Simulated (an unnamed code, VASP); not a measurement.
# BiPd (Sobolevskite): VASP beside the unnamed code

Aim: how closely do two programs agree when they are given the same cell, functional and k mesh? The cell is taken from a series of runs on this material, whose earlier steps may have relaxed, scaled, displaced or heated it; both programs get it as it stands.

Method: plane waves, with VASP 6.6.1 beside it; PBEsol, in the unnamed code.

## (1) Starting point

Symmetry: P6_3/mmc, No. 194, hexagonal system. Conventional cell: a = 4.230 Å, b = 4.230 Å, c = 5.690 Å, α = 90.00°, β = 90.00°, γ = 120.00°. Nearest to Bi lie 6 Pd at 2.83 Å. Pd has 6 Bi at 2.83 Å and 2 Pd at 2.85 Å nearest. Farther neighbours are not listed.

Coordinates:

```xyz
4
Lattice="4.2300 0.0000 0.0000 -2.1150 3.6633 0.0000 0.0000 0.0000 5.6900" Properties=species:S:1:pos:R:3 pbc="T T T"
Bi    0.0000    2.4422    1.4225
Bi    2.1150    1.2211    4.2675
Pd    0.0000    0.0000    0.0000
Pd    0.0000    0.0000    2.8450
```

## (2) VASP: single point, PBEsol

A single point takes one fixed geometry, so differences don't come from the geometry; what else differs is listed under the comparison.

Lines of VASP's logs that name or quote its potential files are left out.

Contents of INCAR:

```
SYSTEM = BiPd
PREC     = Accurate       ! precision mode
ENCUT    = 520            ! plane-wave cutoff, eV
EDIFF    = 1E-6           ! SCF threshold, eV
ISMEAR   = 0              ! smearing method
SIGMA    = 0.1            ! smearing width, eV
LREAL    = .FALSE.        ! projectors in reciprocal space
LASPH    = .TRUE.         ! aspherical terms in the spheres
NELM     = 100            ! most SCF steps
ALGO     = Fast           ! electronic algorithm
ISIF     = 2              ! what is computed and relaxed
LWAVE    = .FALSE.        ! write WAVECAR
LCHARG   = .FALSE.        ! write CHGCAR
GGA      = PS             ! functional
NBANDS   = 33             ! bands
```

Contents of POSCAR:

```
BiPd
1.0
    4.2300000000      0.0000000000      0.0000000000
   -2.1150000000      3.6632874580      0.0000000000
    0.0000000000      0.0000000000      5.6900000000
Bi Pd
2 2
Direct
    0.3333333333      0.6666666667      0.2500000000
    0.6666666667      0.3333333333      0.7500000000
    0.0000000000      0.0000000000      0.0000000000
    0.0000000000      0.0000000000      0.5000000000
```

Contents of KPOINTS:

```
regular mesh
0
G
  6 6 4
  0 0 0
```

PAW data sets: Bi_d and Pd (PBE family, release 64).

Run with:

```console
$ mpirun -np 1 vasp_std > vasp.out
```

Numbers of over 12 decimals in the logs are rounded to 6 here.

Output:

```text
[banner, memory and clock lines left out]
POSCAR found type information on POSCAR BiPd
 POSCAR found :  2 types and       4 ions
|                                                                             |
|                                                                             |
|     You enforced a specific xc type in the INCAR file but a different       |
|     [... a line on the potential file left out ...]
|     I HOPE YOU KNOW WHAT YOU ARE DOING!                                     |
|                                                                             |

 LDA part: xc-table for (Slater+PW92), standard interpolation
 POSCAR, INCAR and KPOINTS ok, starting setup
 FFT: planning ... GRIDC
 FFT: planning ... GRID_SOFT
 FFT: planning ... GRID
 WAVECAR not read
 entering main loop
N       E                     dE             d eps       ncg     rms          rms(c)
DAV:   1     0.533795106556E+03    0.53380E+03   -0.24894E+04  1387   0.182E+03
DAV:   2     0.291197561404E+02   -0.50468E+03   -0.48345E+03  1402   0.499E+02
DAV:   3    -0.203403102940E+02   -0.49460E+02   -0.48001E+02  1575   0.163E+02
DAV:   4    -0.220880950176E+02   -0.17478E+01   -0.17420E+01  1602   0.316E+01
DAV:   5    -0.221766357355E+02   -0.88541E-01   -0.88531E-01  1997   0.683E+00    0.747E+00
RMM:   6    -0.219178061309E+02    0.25883E+00   -0.67269E-01  1479   0.527E+00    0.376E+00
RMM:   7    -0.218462000689E+02    0.71606E-01   -0.16348E-01  1673   0.263E+00    0.204E+00
RMM:   8    -0.218233457254E+02    0.22854E-01   -0.84622E-02  1656   0.184E+00    0.306E-01
RMM:   9    -0.218228027029E+02    0.54302E-03   -0.13078E-02  1936   0.116E+00    0.140E-01
RMM:  10    -0.218229085725E+02   -0.10587E-03   -0.37452E-03  1949   0.428E-01    0.491E-02
RMM:  11    -0.218229664080E+02   -0.57835E-04   -0.80071E-04  2154   0.219E-01    0.347E-02
RMM:  12    -0.218229801552E+02   -0.13747E-04   -0.31678E-04  1985   0.119E-01    0.184E-02
RMM:  13    -0.218229791100E+02    0.10452E-05   -0.54504E-05  1886   0.590E-02    0.548E-03
RMM:  14    -0.218229806386E+02   -0.15287E-05   -0.19763E-05  2097   0.260E-02    0.444E-03
RMM:  15    -0.218229809230E+02   -0.28434E-06   -0.22694E-06   945   0.103E-02
   1 F= -.21822981E+02 E0= -.21817541E+02  d E =-.108801E-01
```

From OUTCAR (step 2):

```text
 ion  position               nearest neighbor table
   1  0.333  0.667  0.250-   3 2.83   4 2.83   3 2.83   4 2.83   3 2.83   4 2.83   2 3.75   2 3.75
                             2 3.75   2 3.75   2 3.75   2 3.75
   2  0.667  0.333  0.750-   3 2.83   4 2.83   3 2.83   4 2.83   3 2.83   4 2.83   1 3.75   1 3.75
                             1 3.75   1 3.75   1 3.75   1 3.75
   3  0.000  0.000  0.000-   1 2.83   2 2.83   1 2.83   2 2.83   2 2.83   1 2.83   4 2.85   4 2.85

   4  0.000  0.000  0.500-   1 2.83   2 2.83   1 2.83   2 2.83   2 2.83   1 2.83   3 2.85   3 2.85

----------------------------------------------------------------------------------------

  volume of cell :      88.1706

  direct lattice vectors                    reciprocal lattice vectors
     4.230000000  0.000000000  0.000000000     0.236406619  0.136489425  0.000000000
    -2.115000000  3.663287458  0.000000000     0.000000000  0.272978851  0.000000000
     0.000000000  0.000000000  5.690000000     0.000000000  0.000000000  0.175746924

 Following reciprocal coordinates:
            Coordinates               Weight
  0.000000  0.000000  0.000000      1.000000
  0.166667 -0.000000  0.000000      6.000000
  0.333333 -0.000000  0.000000      6.000000
  0.500000 -0.000000  0.000000      3.000000
  0.166667  0.166667  0.000000      6.000000
  0.333333  0.166667  0.000000     12.000000
  0.333333  0.333333  0.000000      2.000000
  0.000000  0.000000  0.250000      2.000000
  0.166667 -0.000000  0.250000     12.000000
  0.333333 -0.000000  0.250000     12.000000
  0.500000 -0.000000  0.250000      6.000000
  0.166667  0.166667  0.250000     12.000000
  0.333333  0.166667  0.250000     24.000000
  0.333333  0.333333  0.250000      4.000000
  0.000000  0.000000  0.500000      1.000000
[...]
19       5.9715      2.00000
     20       5.9715      2.00000
     21       5.9715      2.00000
     22       5.9715      2.00000
     23       8.0303      2.00000
     24       8.0303      2.00000
     25      11.2877      0.00000
     26      11.2877      0.00000
     27      11.2877      0.00000
     28      11.2877      0.00000
     29      14.0718      0.00000
     30      14.0718      0.00000
     31      15.5016      0.00000
     32      15.5036      0.00000
     33      15.5373      0.00000

 k-point    16 :       0.1667   -0.0000    0.5000
  band No.  band energies     occupation
      1     -13.8875      2.00000
      2     -13.8875      2.00000
      3     -13.8809      2.00000
      4     -13.8809      2.00000
      5     -13.8530      2.00000
      6     -13.8530      2.00000
      7     -13.8396      2.00000
      8     -13.8396      2.00000
      9     -13.8362      2.00000
     10     -13.8362      2.00000
     11      -2.8054      2.00000
     12      -2.8054      2.00000
     13       4.3863      2.00000
     14       4.3863      2.00000
     15       4.9715      2.00000
     16       4.9715      2.00000
     17       5.4281      2.00000
     18       5.4281      2.00000
     19       5.9414      2.00000
     20       5.9414      2.00000
     21       5.9947      2.00000
     22       5.9947      2.00000
     23       8.2071      2.00000
     24       8.2071      2.00000
     25      10.1207      0.00000
     26      10.1207      0.00000
     27      10.7410      0.00000
     28      10.7410      0.00000
     29      13.9413      0.00000
     30      13.9413      0.00000
     31      15.6338      0.00000
     32      15.6338      0.00000
     33      16.4688      0.00000

 k-point    17 :       0.3333   -0.0000    0.5000
  band No.  band energies     occupation
      1     -13.8895      2.00000
      2     -13.8895      2.00000
      3     -13.8756      2.00000
      4     -13.8756      2.00000
      5     -13.8585      2.00000
      6     -13.8585      2.00000
      7     -13.8333      2.00000
      8     -13.8333      2.00000
      9     -13.8258      2.00000
     10     -13.8258      2.00000
     11      -2.4001      2.00000
     12      -2.4001      2.00000
     13       3.7482      2.00000
     14       3.7482      2.00000
     15       4.9849      2.00000
     16       4.9849      2.00000
     17       5.4909      2.00000
     18       5.4909      2.00000
     19       5.9346      2.00000
     20       5.9346      2.00000
     21       6.0857      2.00000
     22       6.0857      2.00000
     23       7.2387      2.00000
     24       7.2387      2.00000
     25       9.9208      0.00000
     26       9.9208      0.00000
     27      10.0910      0.00000
     28      10.0910      0.00000
     29      13.5084      0.00000
     30      13.5084      0.00000
     31      17.0518      0.00000
     32      17.0518      0.00000
     33      18.4511      0.00000

 k-point    18 :       0.5000   -0.0000    0.5000
  band No.  band energies     occupation
      1     -13.8872      2.00000
      2     -13.8872      2.00000
      3     -13.8736      2.00000
      4     -13.8736      2.00000
      5     -13.8646      2.00000
      6     -13.8646      2.00000
      7     -13.8296      2.00000
      8     -13.8296      2.00000
      9     -13.8206      2.00000
     10     -13.8206      2.00000
     11      -2.1685      2.00000
     12      -2.1685      2.00000
     13       3.4955      2.00000
     14       3.4955      2.00000
     15       4.9808      2.00000
     16       4.9808      2.00000
     17       5.4376      2.00000
     18       5.4376      2.00000
     19       6.0962      2.00000
     20       6.0962      2.00000
     21       6.1580      2.00000
     22       6.1580      2.00000
     23       6.4486      2.00000
     24       6.4486      2.00000
     25       9.5695      0.00000
     26       9.5695      0.00000
     27      10.4095      0.00000
     28      10.4095      0.00000
     29      13.5982      0.00000
     30      13.5982      0.00000
     31      16.3258      0.00000
     32      16.3258      0.00000
     33      19.5080      0.00000

------------------------ aborting loop because EDIFF is reached ----------------------------------------

  FORCE on cell =-STRESS in cart. coord.  units (eV):
  Direction    XX          YY          ZZ          XY          YZ          ZX
  --------------------------------------------------------------------------------------
  augment   414.41892   414.41890   414.56335    -0.00002    -0.00000    -0.00000
  -------------------------------------------------------------------------------------
  Total        0.4870252      0.4870252     -0.1579490     -0.0000000      0.0000000      0.0000000
  in kB        8.8499008      8.8499008     -2.8701442     -0.0000000      0.0000000      0.0000000
  external PRESSURE =       4.9432191 kB  Pullay stress =       0.0000000 kB

 VOLUME and BASIS-vectors are now :
 -----------------------------------------------------------------------------
  energy-cutoff  :      520.00
  volume of cell :       88.17
      direct lattice vectors                 reciprocal lattice vectors
     4.230000000  0.000000000  0.000000000     0.236406619  0.136489425  0.000000000
    -2.115000000  3.663287458  0.000000000     0.000000000  0.272978851  0.000000000
     0.000000000  0.000000000  5.690000000     0.000000000  0.000000000  0.175746924

 POSITION                                       TOTAL-FORCE (eV/Angst)
 -----------------------------------------------------------------------------------
     -0.00000      2.44219      1.42250         0.000000      0.000000      0.000000
      2.11500      1.22110      4.26750         0.000000      0.000000      0.000000
      0.00000      0.00000      0.00000        -0.000000      0.000000      0.000000
      0.00000      0.00000      2.84500        -0.000000      0.000000      0.000000
 -----------------------------------------------------------------------------------
    total drift:                               -0.000000      0.000000      0.000000

  FREE ENERGIE OF THE ION-ELECTRON SYSTEM (eV)
  ---------------------------------------------------
  free  energy   TOTEN  =       -21.8229809230 eV

  energy  without entropy=      -21.8121008034  energy(sigma->0) =      -21.81754086

[... 3 further parts left out ...]
```

The run ends at a pressure of 0.49 GPa.

## (3) the unnamed code: single point, PBEsol

The unnamed code runs on its default PAW (the set named soft_2) files.

The same cell, functional, mesh and smearing now go to the unnamed code, which takes its cutoff from its data sets.

Contents of input.yaml:

```yaml
crystal:
  lattice:
    - [4.23, 0.0, 0.0]
    - [-2.115, 3.663287458, 0.0]
    - [0.0, 0.0, 5.69]
  atoms:
    - { symbol: Bi, position: [0.3333333333, 0.6666666667, 0.25] }
    - { symbol: Bi, position: [0.6666666667, 0.3333333333, 0.75] }
    - { symbol: Pd, position: [0.0, 0.0, 0.0] }
    - { symbol: Pd, position: [0.0, 0.0, 0.5] }
kpoints:
  mp_grid: { grid: [6, 6, 4] }
hamiltonian:
  xc: pbesol
scf:
  occupations: { method: gaussian, width: 0.1 }
output:
  forces: true
  stress: true
  eigenvalues: true
```

Run with:

```console
$ dft run input.yaml --threads 8 --pin off --max-ram 16384MiB --backend cpu --events-out ev --progress --plain --runs-dir out
```

Output:

```text
Engine: dft, aarch64-unknown-linux-gnu
Pseudopotentials: kind: paw
Pseudopotential: Bi, paw, valence charge 15, recommended cutoff 420 eV (normal), Bi.paw
Pseudopotential: Pd, paw, valence charge 18, recommended cutoff 420 eV (normal), Pd.paw
Functional definition: PBEsol
  exchange = pbesol_x
  correlation = pbesol_c
Crystal: 4 atoms, lattice volume = 88.171 Å³
Basis set: ecut = 420 eV, 1705 PW (Γ), exchange–correlation on 60×60×80 points (8 copies of the dense FFT grid, shifted against one another)
Bands: 40, of which v1, the nominal top of the filled ones, is band 33 counted from 1 (32 counted from 0)
Symmetry: 24 space group operations
Space group: P63/mmc (ITA 194), of the structure as read, at distance tolerance 4.5e-5 Å
k-points: 21 of 144
Non-local potential: Bi, projectors of the file, l = 0: 2, l = 1: 2, l = 2: 2, l = 3: 2
Non-local potential: Pd, projectors of the file, l = 0: 2, l = 1: 2, l = 2: 2, l = 3: 1
PAW form: soft (Blöchl's): semilocal exchange-correlation on the pseudo side does not see the compensation charge
PAW frozen core: Bi, regenerated for the run's functional, and the local potential with it (the file was generated under x = pbe(κ = 0.804, μ = 0.219515), c = pbe(β = 0.066725))
PAW frozen core: Pd, regenerated for the run's functional, and the local potential with it (the file was generated under x = pbe(κ = 0.804, μ = 0.219515), c = pbe(β = 0.066725))
PAW one-centre angular grid: Bi, 590 points (default); XC on 64 Gauss nodes
PAW one-centre angular grid: Pd, 590 points (default); XC on 64 Gauss nodes
Initial density: superposition of atomic densities (neutral atoms: chi_scale 0, normalization atom), corrected by the library's trained network
Initial wavefunctions: pseudopotential atomic-orbital guess
Functional: x = pbesol(κ = 0.804, μ = 0.123457), c = pbesol(β = 0.046)
SCF iter   1: F=—  HF=-38298.614370 eV  |F-HF|=—  |Δ(HF+E_count)|=         —  Δρ=8.02e-3  dr2=6.78e-2  ethr=1.77e-3  ⟨swp⟩=6.6  Hψ=3352  notcnv=0  defer=5
preconditioner: auto → LDOS  [metal: Δε(μ)=0.086 eV  Ē_g=15.834 eV  σ=0.100 eV  W_gap=0.42  n_scr=22 (ndim 8)  ℏωp=28.0 eV  f_vac=0.015  D(μ)=2.19/eV (n_scr^D=20)  β→1.0]
SCF iter   2: F=—  HF=-38298.610044 eV  |F-HF|=—  |Δ(HF+E_count)|=   4.33e-3  Δρ=6.15e-3  dr2=2.76e-2  ethr=1.03e-4  ⟨swp⟩=2.0  Hψ=1745  notcnv=0  defer=40
SCF iter   3: F=—  HF=-38298.602985 eV  |F-HF|=—  |Δ(HF+E_count)|=   7.06e-3  Δρ=7.69e-4  dr2=5.87e-4  ethr=4.19e-5  ⟨swp⟩=2.0  Hψ=1439  notcnv=0  defer=40
SCF iter   4: F=—  HF=-38298.602894 eV  |F-HF|=—  |Δ(HF+E_count)|=   9.10e-5  Δρ=7.06e-5  dr2=4.48e-6  ethr=8.89e-7  ⟨swp⟩=2.0  Hψ=1009  notcnv=0  defer=40
SCF iter   5: F=—  HF=-38298.602882 eV  |F-HF|=—  |Δ(HF+E_count)|=   1.20e-5  Δρ=1.13e-5  dr2=1.27e-7  ethr=6.79e-9  ⟨swp⟩=2.0  Hψ=1117  notcnv=0  defer=40
SCF iter   6: F=-38298.602882 eV  HF=-38298.602882 eV  |F-HF|=1.99e-9  |Δ(HF+E_count)|=   1.83e-8  Δρ=3.52e-6  dr2=6.00e-9  ethr=1.52e-10  ⟨swp⟩=9.5  Hψ=3894  notcnv=0
SCF 1 converged in 6 iterations: F = -38298.602882 eV  dr2 = 6.00e-9
  greatest PAW one-centre occupation: 0.999 electrons in one spin orbital (limit 2), on the Pd atom at site 3 (counted from 0), in its partial waves of l = 0
SCF converged after 6 iterations
Free energy (F): -38298.602882 eV
Harris-Foulkes:  -38298.602882 eV  (|F-HF|=1.99e-9)
Internal energy: -38298.592016 eV  (E = F + TS)
E sigma→0 (E₀):  -38298.597449 eV
Entropy (-TS):   -0.010866 eV (-2.717 meV/atom)
Fermi energy:    14.838258 eV
--- Per-component energies (eV) ---
  E_band       = -534.589039
  E_kinetic    = 1638.853588
  E_local      = -7431.149814  (includes V_loc(G=0)·N_el)
  E_nonlocal   = 1564.743654
  E_hartree    = 2822.529419
  E_xc         = -636.728213
  E_vxc        = -712.018027  (∫ρ·V_xc dr)
  E_paw        = -28393.015002  (= ΣΔE_a)
  E_vpaw       = -1240.076123  (= ΣTr[D̂ρ^β])
  E_aug_tail   = -0.000491  (compensation charges beyond the density's cutoff)
  E_ewald      = -7864.609710
  E_core_change = 0.784553  (= ΣΔE_core)
  E_smearing   = -0.010866  (= −TS)
  E_closure    = -0.000000  (closes the sum)
  Σ components = -38298.602882   (vs F -38298.602882, Δ=0.00e0)
--- Forces (eV/Å), atoms counted from 1 ---
  atom   1  Bi     0.00000000    -0.00000000     0.00000000
  atom   2  Bi    -0.00000000     0.00000000     0.00000000
  atom   3  Pd     0.00000000     0.00000000     0.00000000
  atom   4  Pd     0.00000000     0.00000000     0.00000000
  max |Σ_I F_I| component: 5.78e-18 eV/Å
--- Stress (GPa, compression-positive) ---
        0.834438      -0.000000       0.000000
       -0.000000       0.834438       0.000000
        0.000000       0.000000      -0.266091
  P = ⅓ Tr σ = 0.4676 GPa (4.676 kbar)
--- Band table (eV; the first three rows and the last of 21) ---
  k-point 0: bands = [... 29 lower, 12.8650, 14.9548, 15.8308, 15.8308, 17.8544, 18.0226, 18.1157, 18.1157, ... 3 higher]
  k-point 1: bands = [... 29 lower, 12.5290, 14.3215, 15.9329, 16.3974, 16.3974, 17.9463, 17.9463, 18.6105, ... 3 higher]
  k-point 2: bands = [... 29 lower, 12.0231, 14.0933, 14.0933, 17.3471, 17.3471, 17.3471, 17.3471, 20.1305, ... 3 higher]
  k-point 20: bands = [... 29 lower, 12.0946, 12.8021, 12.8021, 13.3601, 13.3601, 18.9885, 18.9885, 21.1367, ... 3 higher]
```

It took 1.3 s on 8 threads of Arm Neoverse N1, shared host; peak memory 0.48 GiB.

The column dr2 measures how far the density is from self-consistency, as an energy; F and HF (Harris–Foulkes) agree once it is small.

The run ends at a pressure of 0.47 GPa.

## (4) Side by side

Known differences besides the potentials themselves: the data sets hold 66 valence electrons in the unnamed code (on its default PAW (the set named soft_2) files) and 50 in VASP; the cutoff is 420 eV in the unnamed code and 520 eV in VASP; the unnamed code makes its cores anew for this functional, VASP keeps those of its PBE data sets. Total energies have different zeros and are not compared.

Both answers:

```
      quantity  unnamed  VASP  difference
pressure (GPa)    0.47  0.49       -0.03
```

## (5) Summary of results

* difference in pressure (single point, PBEsol): -0.027 GPa

In words: The difference in pressure is -0.027 GPa (single point, PBEsol), within the 1 GPa picked in this series as the mark of a large difference. The data sets hold unlike numbers of valence electrons (66 in the unnamed code and 50 in VASP), so part of the differences may come from the potentials. Such differences can come from data sets, numerical settings and the points named under the comparisons, not from the functional's error against experiment.

[Lines on the potential files, build, host, timing and source positions are cut from VASP's logs without a mark.]

[Logs are printed without paths, hosts, clocks, repeated set-up lines and the standing remarks that a program may print on its own settings, such as how far it seeks lower states.]

[Hosts, paths, dates, database ids (printed as entryN), source tags and the programs' standing remarks are cut or masked in the printed files.]

[VASP runs that did not converge can be left out without a line of their own.]
